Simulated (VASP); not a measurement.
## CrO2: energy above the fitted minimum against volume, fitted and tested on a withheld row

System: CrO2, 2 Cr and 4 O in the cell, space group P4_2/mnm. From the study “CrO2 under several levels and settings”.

Method: Birch-Murnaghan fit, PBE with D3, DFT+U (Cr d 8 eV); plane waves and PAW (VASP 6.6.1). Total energies from different functionals or data sets have different zeros and can't be compared. Relaxing cell and atoms (TPSS, through ASE): The cell grew by 0.7 % in volume. First to last step the energy falls by 0.008 eV; the largest move, 0.012 Å, is that of O5 and 3 other atoms alike. Semilocal functionals usually underestimate gaps. The k-sampling is coarse for a metal, so the Fermi level, moments, pressures and the shape of the cell carry errors. A metal found without U or exact exchange in such a compound may be an artefact of the functional and of the small cell. Only the typed magnetic starts were tried, so the magnetic ground state may differ and with it the other results.

Computed values, one withheld:

```csv
volume (Å³/atom),energy above the fitted minimum (eV/atom)
8.9321,?
9.1221,0.05533
9.3122,0.03139
9.5022,0.01469
9.6923,0.00450
9.8823,0.00022
10.072,0.00128
```

**Question.** What energy above the fitted minimum should the row at volume = 8.9321 Å³/atom hold? Fit a suitable law to the other rows.

**Law.** Energy against volume follows the Birch–Murnaghan form, which is a polynomial in the Eulerian strain: third order, a cubic in t = (V/9.5022)^(−2/3) − 1. In symbols, E = c0 + c1 t + c2 t² + c3 t³, with energy above the fitted minimum in eV/atom.

**Fit.** Least squares on 6 rows gives c0 = 0.0146868, c1 = 1.00039, c2 = 17.0885 and c3 = 1.67628.

```csv
volume (Å³/atom),t,computed,fit,computed − fit
9.1221,0.027589,0.05533,0.055329,0.000001
9.3122,0.013556,0.03139,0.031393,-0.000003
9.5022,0,0.01469,0.014687,0.000003
9.6923,-0.013119,0.00450,0.004500,0.000000
9.8823,-0.025809,0.00022,0.000222,-0.000002
10.072,-0.03808,0.00128,0.001279,0.000001
```

The slope vanishes at t = -0.0294, so the minimum lies at V = 9.5022 × (1 + t)^(−3/2) = 9.937 Å³/atom. There B = V d²E/dV² = (4/9)(1 + t)² (d²E/dt²) / V = 229 GPa.

Shape and fractional positions are held, so this modulus can lie above that of a cell free to relax.

**Prediction.** At volume = 8.9321 Å³/atom, t = 0.04211, so the law predicts 0.087242 eV/atom. The computed value is 0.08722 eV/atom, 0.000022 below the prediction. The row lies beyond the fitted rows, so this is an extrapolation. The miss is 11 times the rms residual of the fit, 0.000002.

[Lines on the potential files, build, host, timing and source positions are cut from VASP's logs without a mark.]

[Logs are printed without paths, hosts, clocks, repeated set-up lines and the standing remarks that a program may print on its own settings, such as how far it seeks lower states.]

[Hosts, paths, dates, database ids (printed as entryN), source tags and the programs' standing remarks are cut or masked in the printed files.]

[A measured line is paired with the nearest computed mode of its activity, which favours agreement.]

[In band tables of VASP the shares of atoms and orbitals are scaled to a sum of 1 inside the atoms' spheres.]
